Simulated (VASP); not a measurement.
# Ce2Zn4Ru (P4/nmm) in VASP: single point with PBEsol

Aim: the single point of Ce2Zn4Ru with PBEsol.

Everything below comes from runs of VASP 6.6.1. Logs are shortened: lines on timing, memory, paths and dates and some standing lists are left out, and cuts for length are marked.

## Step 1: The cell of the first run

The structure is tetragonal, space group P4/nmm (No. 129). The conventional cell has a = 7.048 Å, b = 7.048 Å, c = 5.119 Å, α = 90.00°, β = 90.00°, γ = 90.00°. Within 4.1 Å of Ce (site symmetry 4mm) lie 12 Zn at 3.10 to 3.20 Å and 4 Ce at 3.70 Å and 4 Ru at 3.81 Å. Ce (site symmetry -4m2) has 2 Ru at 2.56 Å and 8 Zn at 2.98 Å within 3.4 Å. Within 3.3 Å of Zn (site symmetry m) lie 4 Zn at 2.50 to 3.27 Å and 2 Ru at 2.79 Å and 5 Ce at 2.98 to 3.20 Å. Within 3.4 Å of Ru (site symmetry -4m2) lie 2 Ce at 2.56 Å and 8 Zn at 2.79 Å.

## Step 2: Single point, PBEsol, collinear spin, antiferromagnetic start

INCAR

```
  ALGO = Normal
  EDIFF = 1E-6
  ENCUT = 520
  GGA = PS
  ISIF = 2
  ISMEAR = 0
  ISPIN = 2
  KPAR = 4
  LASPH = T
  LCHARG = T
  LMAXMIX = 6
  LORBIT = 11
  LREAL = F
  LVHAR = T
  LWAVE = F
  MAGMOM = 1 -1 1 -1 0 0 0 0 0 0 0 0 0 0
  NBANDS = 103
  NELM = 150
  PREC = Accurate
  SIGMA = 0.1
```

KPOINTS

```
k-points
0
Gamma
  4 4 6
```

POSCAR

```
Ce2Zn4Ru
1.0
    7.0483318494      0.0000000000      0.0000000000
    0.0000000000      7.0483318494      0.0000000000
    0.0000000000      0.0000000000      5.1188752319
Ce Zn Ru
4 8 2
Direct
    0.5000000000      0.0000000000      0.7813583657
    0.0000000000      0.0000000000      0.0000000000
    0.0000000000      0.5000000000      0.2186416343
    0.5000000000      0.5000000000      0.0000000000
    0.6838800396      0.1838800396      0.2926408948
    0.6838800396      0.8161199604      0.2926408948
    0.3161199604      0.8161199604      0.2926408948
    0.1838800396      0.3161199604      0.7073591052
    0.3161199604      0.1838800396      0.2926408948
    0.1838800396      0.6838800396      0.7073591052
    0.8161199604      0.6838800396      0.7073591052
    0.8161199604      0.3161199604      0.7073591052
    0.5000000000      0.5000000000      0.5000000000
    0.0000000000      0.0000000000      0.5000000000
```

Potentials or basis: VASP PAW PBE potentials, release 64 (Ce, Zn, Ru_pv).

Command:

```console
> cat potpaw_PBE.64/Ce/POTCAR potpaw_PBE.64/Zn/POTCAR potpaw_PBE.64/Ru_pv/POTCAR > POTCAR
> mpirun -np 4 vasp_std > vasp.out
```

OUTCAR:

```text
EDIFF = 1E-6
   ENCUT = 520
   GGA = PS
   ISIF = 2
   ISMEAR = 0
   ISPIN = 2
   LASPH = T
   LORBIT = 11
   LREAL = F
   NELM = 150
   PREC = Accurate

 ion  position               nearest neighbor table
   1  0.500  0.000  0.781-   5 3.10   6 3.10   7 3.10   9 3.10
   2  0.000  0.000  0.000-  14 2.56  14 2.56   7 2.98   8 2.98   9 2.98  10 2.98  11 2.98  12 2.98
                             5 2.98   6 2.98
   3  0.000  0.500  0.219-   8 3.10  10 3.10  11 3.10  12 3.10
   4  0.500  0.500  0.000-  13 2.56  13 2.56   7 2.98   8 2.98   9 2.98  10 2.98  11 2.98  12 2.98
                             5 2.98   6 2.98
   5  0.684  0.184  0.293-  12 2.50   9 2.59   6 2.59  13 2.79  14 2.79   4 2.98   2 2.98   1 3.10

   6  0.684  0.816  0.293-  11 2.50   7 2.59   5 2.59  13 2.79  14 2.79   4 2.98   2 2.98   1 3.10
[... 13 lines left out ...]
  13  0.500  0.500  0.500-   4 2.56   4 2.56   6 2.79   7 2.79   8 2.79   9 2.79  10 2.79  11 2.79
                            12 2.79   5 2.79
  14  0.000  0.000  0.500-   2 2.56   2 2.56   6 2.79   7 2.79   8 2.79   9 2.79  10 2.79  11 2.79
                            12 2.79   5 2.79

  LATTYP: Found a simple tetragonal cell.
 ALAT       =     7.0483318494
 C/A-ratio  =     0.7262534372

  Lattice vectors:

 A1 = (   7.0483318494,   0.0000000000,   0.0000000000)
 A2 = (   0.0000000000,   7.0483318494,   0.0000000000)
 A3 = (   0.0000000000,   0.0000000000,   5.1188752319)

Analysis of symmetry for initial positions (statically):
=====================================================================
 Subroutine PRICEL returns:
 Original cell was already a primitive cell.

 Routine SETGRP: Setting up the symmetry group for a
 simple tetragonal supercell.

 Subroutine GETGRP returns: Found 16 space group operations
 (whereof  8 operations were pure point group operations)
 out of a pool of 16 trial point group operations.

The static configuration has the point symmetry D_2d.
 The point group associated with its full space group is D_4h.

Analysis of symmetry for dynamics (positions and initial velocities):
=====================================================================
 Subroutine PRICEL returns:
 Original cell was already a primitive cell.

 Routine SETGRP: Setting up the symmetry group for a
 simple tetragonal supercell.

 Subroutine GETGRP returns: Found 16 space group operations
 (whereof  8 operations were pure point group operations)
 out of a pool of 16 trial point group operations.

The dynamic configuration has the point symmetry D_2d.
 The point group associated with its full space group is D_4h.
[... 5045 lines left out ...]
     97       7.2189      0.00000
     98       7.2189      0.00000
 [bands above 98 left out]

------------------------ aborting loop because EDIFF is reached ----------------------------------------

  FORCE on cell =-STRESS in cart. coord.  units (eV):
  Direction    XX          YY          ZZ          XY          YZ          ZX
  --------------------------------------------------------------------------------------
  -------------------------------------------------------------------------------------
  Total        0.2170895      0.2170895      0.2997528      0.0000000      0.0000000      0.0000000
  in kB        1.3677354      1.3677354      1.8885420      0.0000000      0.0000000      0.0000000
  external PRESSURE =       1.5413376 kB  Pullay stress =       0.0000000 kB

 VOLUME and BASIS-vectors are now :
 -----------------------------------------------------------------------------
  energy-cutoff  :      520.00
  volume of cell :      254.30
      direct lattice vectors                 reciprocal lattice vectors
     7.048331849  0.000000000  0.000000000     0.141877542  0.000000000  0.000000000
     0.000000000  7.048331849  0.000000000     0.000000000  0.141877542  0.000000000
     0.000000000  0.000000000  5.118875232     0.000000000  0.000000000  0.195355416

 POSITION                                       TOTAL-FORCE (eV/Angst)
 -----------------------------------------------------------------------------------
      3.52417      0.00000      3.99968         0.000000      0.000000      0.007186
      0.00000      0.00000      0.00000         0.000000      0.000000      0.000000
      0.00000      3.52417      1.11920         0.000000      0.000000     -0.007186
      3.52417      3.52417      0.00000         0.000000      0.000000      0.000000
      4.82021      1.29605      1.49799         0.003467      0.003467     -0.011996
      4.82021      5.75228      1.49799         0.003467     -0.003467     -0.011996
      2.22812      5.75228      1.49799        -0.003467     -0.003467     -0.011996
      1.29605      2.22812      3.62088         0.003467     -0.003467      0.011996
      2.22812      1.29605      1.49799        -0.003467      0.003467     -0.011996
      1.29605      4.82021      3.62088         0.003467      0.003467      0.011996
      5.75228      4.82021      3.62088        -0.003467      0.003467      0.011996
      5.75228      2.22812      3.62088        -0.003467     -0.003467      0.011996
      3.52417      3.52417      2.55944         0.000000      0.000000      0.000000
      0.00000      0.00000      2.55944         0.000000      0.000000      0.000000
 -----------------------------------------------------------------------------------
    total drift:                                0.000000      0.000000      0.000000

  FREE ENERGIE OF THE ION-ELECTRON SYSTEM (eV)
  ---------------------------------------------------
  free  energy   TOTEN  =       -63.8424642563 eV

  energy  without entropy=      -63.7219864575  energy(sigma->0) =      -63.78222536

 total charge

# of ion       s       p       d       f       tot
--------------------------------------------------
    1        2.033   5.673   0.860   1.041   9.606
    2        2.065   5.630   1.234   1.068   9.997
    3        2.033   5.673   0.860   1.041   9.606
    4        2.065   5.630   1.234   1.068   9.997
    5        0.661   0.516   9.704   0.000  10.881
    6        0.661   0.516   9.704   0.000  10.881
    7        0.661   0.516   9.704   0.000  10.881
    8        0.661   0.516   9.704   0.000  10.881
    9        0.661   0.516   9.704   0.000  10.881
   10        0.661   0.516   9.704   0.000  10.881
   11        0.661   0.516   9.704   0.000  10.881
   12        0.661   0.516   9.704   0.000  10.881
   13        0.334   6.180   6.186   0.000  12.701
   14        0.334   6.180   6.186   0.000  12.701
--------------------------------------------------
tot         14.149  39.094  94.190   4.218 151.652

 magnetization (x)

# of ion       s       p       d       f       tot
--------------------------------------------------
    1        0.001  -0.001   0.048   0.728   0.775
    2        0.002  -0.000   0.033   0.083   0.118
    3        0.001  -0.001   0.048   0.728   0.775
    4        0.002  -0.000   0.033   0.083   0.118
    5       -0.000   0.004   0.002   0.000   0.006
    6       -0.000   0.004   0.002   0.000   0.006
    7       -0.000   0.004   0.002   0.000   0.006
    8       -0.000   0.004   0.002   0.000   0.006
    9       -0.000   0.004   0.002   0.000   0.006
   10       -0.000   0.004   0.002   0.000   0.006
   11       -0.000   0.004   0.002   0.000   0.006
   12       -0.000   0.004   0.002   0.000   0.006
   13        0.001  -0.001   0.003   0.000   0.003
   14        0.001  -0.001   0.003   0.000   0.003
--------------------------------------------------
tot          0.004   0.032   0.185   1.622   1.843
```

Run time: 18 min. Hardware: 4 MPI ranks of AMD EPYC 9R45 (Zen 5), shared host; peak memory 1.1 GiB.

What came out:

```
Free energy                                           : -63.8425 eV
Pressure                                              : 0.2 GPa
Largest force                                         : 0.013 eV/Å
Net moment                                            : 2.14 μB per cell
Site moments                                          : Ce +0.78, +0.12; Zn +0.01; Ru +0.00 μB
Valence electrons inside the program's atomic spheres : Ce 9.61, 10.00; Zn 10.88; Ru 12.70
```

Forces on the atoms (eV/Å):
```
Ce   0.000  0.000  0.007
Ce   0.000  0.000  0.000
Ce   0.000  0.000 -0.007
Ce   0.000  0.000  0.000
Zn   0.003  0.003 -0.012
Zn   0.003 -0.003 -0.012
Zn  -0.003 -0.003 -0.012
Zn   0.003 -0.003  0.012
Zn  -0.003  0.003 -0.012
Zn   0.003  0.003  0.012
Zn  -0.003  0.003  0.012
Zn  -0.003 -0.003  0.012
Ru   0.000  0.000  0.000
Ru   0.000  0.000  0.000
```

Levels at points of the mesh, in eV from the Fermi level:
Spin up:
| k point | band 84 | band 85 | band 86 | band 87 | band 88 | band 89 |
| --- | --- | --- | --- | --- | --- | --- |
| (0.00, 0.00, 0.00) | -0.94 | -0.22 | -0.07 | -0.01 | -0.01 | 0.02 |
| (0.50, 0.00, 0.00) | -1.11 | -0.24 | -0.24 | -0.12 | -0.12 | 0.10 |
| (0.50, 0.50, 0.00) | -0.45 | -0.27 | -0.27 | 0.02 | 0.02 | 0.09 |
| (0.00, 0.00, 0.50) | -0.60 | -0.29 | -0.13 | 0.06 | 0.06 | 0.09 |
| (0.50, 0.00, 0.50) | -0.68 | -0.13 | -0.13 | 0.08 | 0.08 | 0.12 |
| (0.50, 0.50, 0.50) | -1.04 | -0.08 | -0.08 | -0.07 | -0.07 | 0.14 |
Spin down:
| k point | band 81 | band 82 | band 83 | band 84 | band 85 | band 86 | band 87 | band 88 |
| --- | --- | --- | --- | --- | --- | --- | --- | --- |
| (0.00, 0.00, 0.00) | -1.09 | -1.09 | -0.86 | -0.86 | -0.13 | 0.04 | 0.21 | 0.21 |
| (0.50, 0.00, 0.00) | -1.06 | -1.06 | -1.05 | -1.05 | 0.04 | 0.04 | 0.13 | 0.13 |
| (0.50, 0.50, 0.00) | -0.93 | -0.93 | -0.38 | -0.38 | -0.15 | -0.15 | 0.39 | 0.39 |
| (0.00, 0.00, 0.50) | -0.76 | -0.55 | -0.55 | -0.54 | -0.20 | 0.12 | 0.29 | 0.29 |
| (0.50, 0.00, 0.50) | -1.14 | -1.14 | -0.63 | -0.63 | 0.11 | 0.11 | 0.25 | 0.25 |
| (0.50, 0.50, 0.50) | -1.03 | -1.03 | -1.00 | -1.00 | 0.13 | 0.13 | 0.26 | 0.26 |

Caveat: the magnetic or orbital state may not be the lowest; the PAW data sets were made with another functional, which shifts forces and pressure a little; spin-orbit coupling is left out, which moves the levels of the heavy elements; without U or exact exchange the f levels are misplaced, which can shift volumes.
